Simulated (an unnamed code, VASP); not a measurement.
# CuF2 (CuF2 monolayer) in two plane-wave programs, part 2 of 2

Aim: how closely do two programs agree when they are given the same cell, functional and k mesh? The cell is taken from a series of runs on this material, whose earlier steps may have relaxed, scaled, displaced or heated it; both programs get it as it stands.

VASP 6.6.1 and the unnamed code.

So far: The structure; the unnamed code: single point, r2SCAN, DFT+U.

### Step 3. VASP: single point, r2SCAN, DFT+U

Level of this step: r2SCAN, DFT+U (Cu d 3.9 eV), spin-polarised from an antiferromagnetic start; plane waves and PAW (Cu, F) (VASP).

The same cell, functional, mesh and smearing now go to VASP, with its own data sets.

Lines of VASP's logs that name or quote its potential files are left out.

Input file INCAR:

```
SYSTEM = CuF2
PREC = Accurate
ENCUT = 580
EDIFF = 1E-06
NELM = 200
ISMEAR = -1
SIGMA = 0.03
LREAL = .FALSE.
ALGO = Normal
METAGGA = R2SCAN
LASPH = .TRUE.
NBANDS = 34
ISPIN = 2
MAGMOM = 0.79 -0.79 0.07 -0.07 -0 0
LDAU = .TRUE.
LDAUTYPE = 2
LDAUL = 2 -1
LDAUU = 3.9 0
LDAUJ = 0 0
LDAUPRINT = 1
LMAXMIX = 4
LORBIT = 11
LWAVE = .FALSE.
LCHARG = .FALSE.
ISIF = 2
GGA_COMPAT = .FALSE.
LMIXTAU = .TRUE.
KPAR = 2
```

Input file POSCAR:

```
CuF2
1.0
    3.6208140600      0.0000000000      0.0000000000
    0.0000000000      7.4655960000      0.0000000000
    0.0000000000      0.0000000000     15.0000000000
Cu F
2 4
Direct
    0.0000000000      0.0000000000      0.5000000000
    0.0000000000      0.5000000000      0.5000000000
    0.5000000000      0.0000000000      0.5000000000
    0.5000000000      0.5000000000      0.5000000000
    0.0000000000      0.2500000000      0.5000000000
    0.0000000000      0.7500000000      0.5000000000
```

Input file KPOINTS:

```
Automatic mesh
0
Gamma
7 4 1
0 0 0
```

PAW data sets: Cu and F (PBE family, release 64).

Started as:

```
mpirun -np 2 vasp_std
```

Numbers of over 12 decimals in the logs are rounded to 6 here.

The log of the run:

```text
[banner, memory and clock lines left out]
running    2 mpi-ranks, on    1 nodes
 distrk:  each k-point on    1 cores,    2 groups
 distr:  one band on    1 cores,    1 groups

 POSCAR found type information on POSCAR CuF
 POSCAR found :  2 types and       6 ions
|                                                                             |
|               ----> ADVICE to this user running VASP <----                  |
|                                                                             |
|     You enforced a specific xc type in the INCAR file but a different       |
|     [... a line on the potential file left out ...]
|     I HOPE YOU KNOW WHAT YOU ARE DOING!                                     |
|                                                                             |

 LDA part: xc-table for (None), standard interpolation
 POSCAR, INCAR and KPOINTS ok, starting setup
 FFT: planning ... GRIDC
 FFT: planning ... GRID_SOFT
 FFT: planning ... GRID
 WAVECAR not read
 entering main loop
       N       E                     dE             d eps       ncg     rms          rms(c)
DAV:   1     0.568679703064E+03    0.56868E+03   -0.20306E+04  1632   0.132E+03
DAV:   2     0.623794740964E+02   -0.50630E+03   -0.45185E+03  2086   0.331E+02
DAV:   3    -0.533516151771E+02   -0.11573E+03   -0.11268E+03  2208   0.187E+02
DAV:   4    -0.585937211128E+02   -0.52421E+01   -0.52277E+01  2168   0.514E+01
DAV:   5    -0.586863046358E+02   -0.92584E-01   -0.92495E-01  2070   0.653E+00    0.148E+01
DAV:   6    -0.485976597024E+02    0.10089E+02   -0.34774E+01  2288   0.113E+02    0.509E+00
DAV:   7    -0.438537845136E+02    0.47439E+01   -0.58220E+00  2504   0.304E+01    0.372E+00
DAV:   8    -0.459489056092E+02   -0.20951E+01   -0.87819E-01  2418   0.254E+01    0.222E+00
DAV:   9    -0.429973397259E+02    0.29516E+01   -0.85113E-01  2424   0.165E+01    0.118E+00
DAV:  10    -0.430217197659E+02   -0.24380E-01   -0.21266E-01  2420   0.613E+00    0.475E-01
DAV:  11    -0.428020577196E+02    0.21966E+00   -0.54950E-02  1870   0.209E+00    0.193E-01
DAV:  12    -0.425100581695E+02    0.29200E+00   -0.45418E-02  2138   0.234E+00    0.121E-01
DAV:  13    -0.422697305658E+02    0.24033E+00   -0.49458E-02  1724   0.213E+00    0.100E-01
DAV:  14    -0.422185907717E+02    0.51140E-01   -0.90284E-02  1666   0.249E+00    0.133E-01
[...]
DAV:  27    -0.422153939783E+02   -0.21989E-02   -0.66370E-04  1632   0.258E-01    0.674E-03
DAV:  28    -0.422155567122E+02   -0.16273E-03   -0.15512E-05  1784   0.431E-02    0.410E-03
DAV:  29    -0.422169514075E+02   -0.13947E-02   -0.42775E-04  1632   0.176E-01    0.339E-03
DAV:  30    -0.422169930227E+02   -0.41615E-04   -0.17326E-05  1632   0.458E-02    0.278E-03
DAV:  31    -0.422170908668E+02   -0.97844E-04   -0.15299E-05  1632   0.422E-02    0.213E-03
DAV:  32    -0.422173166509E+02   -0.22578E-03   -0.48209E-05  1632   0.638E-02    0.202E-03
DAV:  33    -0.422173040801E+02    0.12571E-04   -0.10915E-05  1672   0.348E-02    0.238E-03
DAV:  34    -0.422173049260E+02   -0.84592E-06   -0.30832E-06  1440   0.191E-02
   1 F= -.42217305E+02 E0= -.42217305E+02  d E =-.738248E-11  mag=     0.0000
```

From OUTCAR (step 3):

```text
ion  position               nearest neighbor table
   1  0.000  0.000  0.500-   3 1.81   3 1.81   6 1.87   5 1.87
   2  0.000  0.500  0.500-   4 1.81   4 1.81   6 1.87   5 1.87
   3  0.500  0.000  0.500-   1 1.81   1 1.81
   4  0.500  0.500  0.500-   2 1.81   2 1.81
   5  0.000  0.250  0.500-   1 1.87   2 1.87
   6  0.000  0.750  0.500-   1 1.87   2 1.87

  LATTYP: Found a simple orthorhombic cell.
 ALAT       =     3.6208140600
 B/A-ratio  =     2.0618556701
 C/A-ratio  =     4.1427148015

 Subroutine GETGRP returns: Found  8 space group operations
 (whereof  8 operations were pure point group operations)

The static configuration has the point symmetry D_2h.

 Found     12 irreducible k-points:

   k-points           NKPTS =     12   k-points in BZ     NKDIM =     12   number of bands    NBANDS=     34

   dimension x,y,z NGX =    28 NGY =   60 NGZ =  120
   dimension x,y,z NGXF=    56 NGYF=  120 NGZF=  240

   ENCUT  =  580.0 eV  42.63 Ry    6.53 a.u.   7.11 14.66 29.46*2*pi/ulx,y,z

   NELECT =      50.0000    total number of electrons

 k-points in reciprocal lattice and weights: Automatic mesh
   0.00000000  0.00000000  0.00000000       0.036
   0.14285714  0.00000000  0.00000000       0.071
   0.28571429  0.00000000  0.00000000       0.071
   0.42857143  0.00000000  0.00000000       0.071
   0.00000000  0.25000000  0.00000000       0.071
   0.14285714  0.25000000  0.00000000       0.143
   0.28571429  0.25000000  0.00000000       0.143
   0.42857143  0.25000000  0.00000000       0.143
   0.00000000  0.50000000  0.00000000       0.036
   0.14285714  0.50000000  0.00000000       0.071
   0.28571429  0.50000000  0.00000000       0.071
   0.42857143  0.50000000  0.00000000       0.071

atom =   1  type =  1  l = 2

 onsite density matrix

spin component  1

  0.9899 -0.0000  0.0000  0.0000 -0.0000
 -0.0000  0.9808 -0.0000  0.0000  0.0000
  0.0000 -0.0000  0.9672 -0.0000 -0.0018
  0.0000  0.0000 -0.0000  0.9827  0.0000
 -0.0000  0.0000 -0.0018  0.0000  1.0383

spin component  2

  0.9897  0.0000  0.0000 -0.0000  0.0000
  0.0000  0.9793  0.0000 -0.0000 -0.0000
  0.0000  0.0000  0.9584  0.0000  0.0052
 -0.0000 -0.0000  0.0000  0.9815 -0.0000
  0.0000 -0.0000  0.0052 -0.0000  0.2255

 occupancies and eigenvectors

  o =  0.2255  v =  0.0000  0.0000  0.0000  0.0000  0.0000  0.0000  0.0000  0.0070 -0.0000 -1.0000      0.0000  0.0000  0.0000  0.0000  0.0000  0.0000  0.0000  0.0000  0.0000  0.0000
  o =  0.9584  v =  0.0000  0.0000  0.0000  0.0000  0.0000  0.0000  0.0000 -1.0000  0.0000 -0.0070      0.0000  0.0000  0.0000  0.0000  0.0000  0.0000  0.0000  0.0000  0.0000  0.0000
  o =  0.9671  v =  0.0000  0.0000  0.9997 -0.0000  0.0258  0.0000  0.0000  0.0000  0.0000  0.0000      0.0000  0.0000  0.0000  0.0000  0.0000  0.0000  0.0000  0.0000  0.0000  0.0000
  o =  0.9793  v =  0.0000  0.0000  0.0000  0.0000  0.0000  0.0000 -1.0000 -0.0000 -0.0000 -0.0000      0.0000  0.0000  0.0000  0.0000  0.0000  0.0000  0.0000  0.0000  0.0000  0.0000
  o =  0.9808  v =  0.0000  1.0000 -0.0000 -0.0000 -0.0000  0.0000  0.0000  0.0000  0.0000  0.0000      0.0000  0.0000  0.0000  0.0000  0.0000  0.0000  0.0000  0.0000  0.0000  0.0000
  o =  0.9815  v =  0.0000  0.0000  0.0000  0.0000  0.0000  0.0000  0.0000 -0.0000 -1.0000  0.0000      0.0000  0.0000  0.0000  0.0000  0.0000  0.0000  0.0000  0.0000  0.0000  0.0000
  o =  0.9827  v =  0.0000 -0.0000 -0.0000 -1.0000  0.0000  0.0000  0.0000  0.0000  0.0000  0.0000      0.0000  0.0000  0.0000  0.0000  0.0000  0.0000  0.0000  0.0000  0.0000  0.0000
  o =  0.9897  v =  0.0000  0.0000  0.0000  0.0000  0.0000  1.0000  0.0000  0.0000  0.0000  0.0000      0.0000  0.0000  0.0000  0.0000  0.0000  0.0000  0.0000  0.0000  0.0000  0.0000
  o =  0.9899  v =  1.0000  0.0000  0.0000  0.0000  0.0000  0.0000  0.0000  0.0000  0.0000  0.0000      0.0000  0.0000  0.0000  0.0000  0.0000  0.0000  0.0000  0.0000  0.0000  0.0000
  o =  1.0383  v =  0.0000  0.0000 -0.0258 -0.0000  0.9997  0.0000  0.0000  0.0000  0.0000  0.0000      0.0000  0.0000  0.0000  0.0000  0.0000  0.0000  0.0000  0.0000  0.0000  0.0000

atom =   2  type =  1  l = 2

 onsite density matrix

spin component  1

  0.9897  0.0000 -0.0000  0.0000 -0.0000
  0.0000  0.9793  0.0000  0.0000  0.0000
 -0.0000  0.0000  0.9584  0.0000  0.0052
  0.0000  0.0000  0.0000  0.9815 -0.0000
 -0.0000  0.0000  0.0052 -0.0000  0.2255

spin component  2

  0.9899  0.0000 -0.0000 -0.0000  0.0000
  0.0000  0.9808 -0.0000 -0.0000 -0.0000
 -0.0000 -0.0000  0.9672  0.0000 -0.0018
 -0.0000 -0.0000  0.0000  0.9827  0.0000
  0.0000 -0.0000 -0.0018  0.0000  1.0383

 occupancies and eigenvectors

  o =  0.2255  v =  0.0000 -0.0000 -0.0070  0.0000  1.0000  0.0000  0.0000  0.0000  0.0000  0.0000      0.0000  0.0000  0.0000  0.0000  0.0000  0.0000  0.0000  0.0000  0.0000  0.0000
  o =  0.9584  v =  0.0000 -0.0000 -1.0000  0.0000 -0.0070  0.0000  0.0000  0.0000  0.0000  0.0000      0.0000  0.0000  0.0000  0.0000  0.0000  0.0000  0.0000  0.0000  0.0000  0.0000
  o =  0.9671  v =  0.0000  0.0000  0.0000  0.0000  0.0000  0.0000  0.0000  0.9997  0.0000  0.0258      0.0000  0.0000  0.0000  0.0000  0.0000  0.0000  0.0000  0.0000  0.0000  0.0000
  o =  0.9793  v =  0.0000  1.0000 -0.0000  0.0000 -0.0000  0.0000  0.0000  0.0000  0.0000  0.0000      0.0000  0.0000  0.0000  0.0000  0.0000  0.0000  0.0000  0.0000  0.0000  0.0000
  o =  0.9808  v =  0.0000  0.0000  0.0000  0.0000  0.0000  0.0000 -1.0000  0.0000  0.0000 -0.0000      0.0000  0.0000  0.0000  0.0000  0.0000  0.0000  0.0000  0.0000  0.0000  0.0000
  o =  0.9815  v =  0.0000  0.0000 -0.0000 -1.0000  0.0000  0.0000  0.0000  0.0000  0.0000  0.0000      0.0000  0.0000  0.0000  0.0000  0.0000  0.0000  0.0000  0.0000  0.0000  0.0000
  o =  0.9827  v =  0.0000  0.0000  0.0000  0.0000  0.0000  0.0000 -0.0000  0.0000 -1.0000 -0.0000      0.0000  0.0000  0.0000  0.0000  0.0000  0.0000  0.0000  0.0000  0.0000  0.0000
  o =  0.9897  v =  1.0000  0.0000  0.0000  0.0000  0.0000  0.0000  0.0000  0.0000  0.0000  0.0000      0.0000  0.0000  0.0000  0.0000  0.0000  0.0000  0.0000  0.0000  0.0000  0.0000
  o =  0.9899  v =  0.0000  0.0000  0.0000  0.0000  0.0000  1.0000  0.0000  0.0000  0.0000  0.0000      0.0000  0.0000  0.0000  0.0000  0.0000  0.0000  0.0000  0.0000  0.0000  0.0000
  o =  1.0383  v =  0.0000  0.0000  0.0000  0.0000  0.0000  0.0000 -0.0000 -0.0258 -0.0000  0.9997      0.0000  0.0000  0.0000  0.0000  0.0000  0.0000  0.0000  0.0000  0.0000  0.0000

 average (electrostatic) potential at core
       1 -81.3930       2 -81.3930       3 -87.6408       4 -87.6408       5 -87.2865
       6 -87.2865

 E-fermi :  -5.5601

 spin component 1
 k-point     1 :       0.0000    0.0000    0.0000
  band No.  band energies     occupation
    ...
     21      -7.6699      1.00000
     22      -7.6667      1.00000
     23      -7.4756      1.00000
     24      -7.0199      1.00000
     25      -6.9348      1.00000
     26      -3.0823      0.00000
     27      -0.4925      0.00000
     28       1.0603      0.00000
     29       1.4653      0.00000
     30       2.2212      0.00000
    ...

 k-point     2 :       0.1429    0.0000    0.0000
  band No.  band energies     occupation
    ...
     21      -7.6613      1.00000
     22      -7.5452      1.00000
     23      -7.3840      1.00000
     24      -7.0293      1.00000
     25      -6.9306      1.00000
     26      -2.7414      0.00000
     27      -0.1246      0.00000
     28       1.2497      0.00000
     29       1.7102      0.00000
     30       2.4421      0.00000
    ...

 k-point     3 :       0.2857    0.0000    0.0000
  band No.  band energies     occupation
    ...
     21      -7.2975      1.00000
     22      -7.1667      1.00000
     23      -6.9992      1.00000
     24      -6.9802      1.00000
     25      -6.9211      1.00000
     26      -2.1030      0.00000
     27       0.8495      0.00000
     28       1.7955      0.00000
     29       2.4381      0.00000
     30       2.9499      0.00000
    ...

 k-point     4 :       0.4286    0.0000    0.0000
  band No.  band energies     occupation
    ...
     21      -7.1221      1.00000
     22      -6.9133      1.00000
     23      -6.8497      1.00000
     24      -6.7982      1.00000
     25      -6.5953      1.00000
     26      -1.6794      0.00000
     27       2.1000      0.00000
     28       2.5570      0.00000
     29       3.1147      0.00000
     30       3.5525      0.00000
    ...

 k-point     5 :       0.0000    0.2500    0.0000
  band No.  band energies     occupation
    ...
     21      -7.6993      1.00000
     22      -7.6311      1.00000
     23      -7.4002      1.00000
     24      -7.0797      1.00000
     25      -7.0410      1.00000
     26      -3.0572      0.00000
     27      -0.2393      0.00000
     28       1.1968      0.00000
     29       1.4517      0.00000
     30       1.6414      0.00000
    ...

 k-point     6 :       0.1429    0.2500    0.0000
  band No.  band energies     occupation
    ...
     21      -7.5974      1.00000
     22      -7.5853      1.00000
     23      -7.2850      1.00000
     24      -7.0778      1.00000
     25      -7.0364      1.00000
     26      -2.7161      0.00000
     27       0.0965      0.00000
     28       1.3826      0.00000
     29       1.6843      0.00000
     30       1.8846      0.00000
    ...

  Total        5.4053052      0.2813844     -0.2005163     -0.0000000      0.0000000      0.0000000
  in kB       21.3584059      1.1118563     -0.7923159     -0.0000000      0.0000000      0.0000000
  external PRESSURE =       7.2259821 kB  Pullay stress =       0.0000000 kB

  energy-cutoff  :      580.00
  volume of cell :      405.47
      direct lattice vectors                 reciprocal lattice vectors
     3.620814060  0.000000000  0.000000000     0.276180987  0.000000000  0.000000000
     0.000000000  7.465596000  0.000000000     0.000000000  0.133947779  0.000000000
     0.000000000  0.000000000 15.000000000     0.000000000  0.000000000  0.066666667

 POSITION                                       TOTAL-FORCE (eV/Angst)
 -----------------------------------------------------------------------------------
      0.00000      0.00000      7.50000        -0.000000      0.000000     -0.000000
      0.00000      3.73280      7.50000        -0.000000     -0.000000     -0.000000
      1.81041      0.00000      7.50000         0.000000      0.000000      0.000000
      1.81041      3.73280      7.50000         0.000000      0.000000      0.000000
      0.00000      1.86640      7.50000         0.000000      0.000000      0.000000
      0.00000      5.59920      7.50000         0.000000     -0.000000      0.000000
 -----------------------------------------------------------------------------------
    total drift:                                0.000000      0.000000      0.000000

  FREE ENERGIE OF THE ION-ELECTRON SYSTEM (eV)
  ---------------------------------------------------
  free  energy   TOTEN  =       -42.2173049260 eV

  energy  without entropy=      -42.2173049260  energy(sigma->0) =      -42.21730493

 total charge
# of ion       s       p       d       tot
------------------------------------------
    1        0.340   0.404   9.073   9.817
    2        0.340   0.404   9.073   9.817
    3        1.730   4.430   0.000   6.160
    4        1.730   4.430   0.000   6.160
    5        1.731   4.405   0.000   6.137
    6        1.731   4.405   0.000   6.137
--------------------------------------------------
tot          7.603  18.478  18.146  44.227

 magnetization (x)
# of ion       s       p       d       tot
------------------------------------------
    1       -0.002   0.001   0.825   0.824
    2        0.002  -0.001  -0.825  -0.824
    3        0.006   0.058   0.000   0.064
    4       -0.006  -0.058   0.000  -0.064
    5        0.000   0.000   0.000   0.000
    6        0.000   0.000   0.000   0.000
--------------------------------------------------
tot          0.000   0.000   0.000   0.000

[... 1 further part left out ...]
```

### Step 4. Differences

Known differences besides the potentials themselves: VASP starts from the moments at which the unnamed code ended; U acts on the PAW sphere in VASP and on atomic orbitals in the unnamed code, so only states and trends compare; VASP keeps PBE cores, the unnamed code makes them for the functional; the data sets hold 66 valence electrons in the unnamed code (on its default PAW (the set named soft_2) files) and 50 in VASP; the cutoff is 500 eV in the unnamed code and 580 eV in VASP; site moments are counted in spheres of each program's own size. Total energies have different zeros and are not compared.

Both answers:

```
              quantity  unnamed  VASP  difference
gap on the k mesh (eV)   2.831  3.179      -0.348
    moment on Cu1 (μB)    0.79   0.82       -0.03
    moment on Cu2 (μB)   -0.79  -0.82       +0.03
     moment on F3 (μB)    0.07   0.06       +0.01
     moment on F4 (μB)   -0.07  -0.06       -0.01
```

A gap on the mesh is an upper bound, since the band edges may lie between its points. Where the cell holds vacuum, a pressure given here is an average over it and none of the material.

### Step 5. Outcome

```
difference in gap on the k mesh (single point, r2SCAN, DFT+U) : -0.35 eV
```

What this shows: The difference in gap on the k mesh is -0.35 eV (single point, r2SCAN, DFT+U). The data sets hold unlike numbers of valence electrons (66 in the unnamed code and 50 in VASP), so part of the differences may come from the potentials. What causes the difference of the single point, r2SCAN, DFT+U pair stays open here. How closely two codes agree says nothing of how well the functional describes the real material.

[Lines on the potential files, build, host, timing and source positions are cut from VASP's logs without a mark.]

[Logs are printed without paths, hosts, clocks, repeated set-up lines and the standing remarks that a program may print on its own settings, such as how far it seeks lower states.]

[Hosts, paths, dates, database ids (printed as entryN), source tags and the programs' standing remarks are cut or masked in the printed files.]

[VASP runs that did not converge can be left out without a line of their own.]
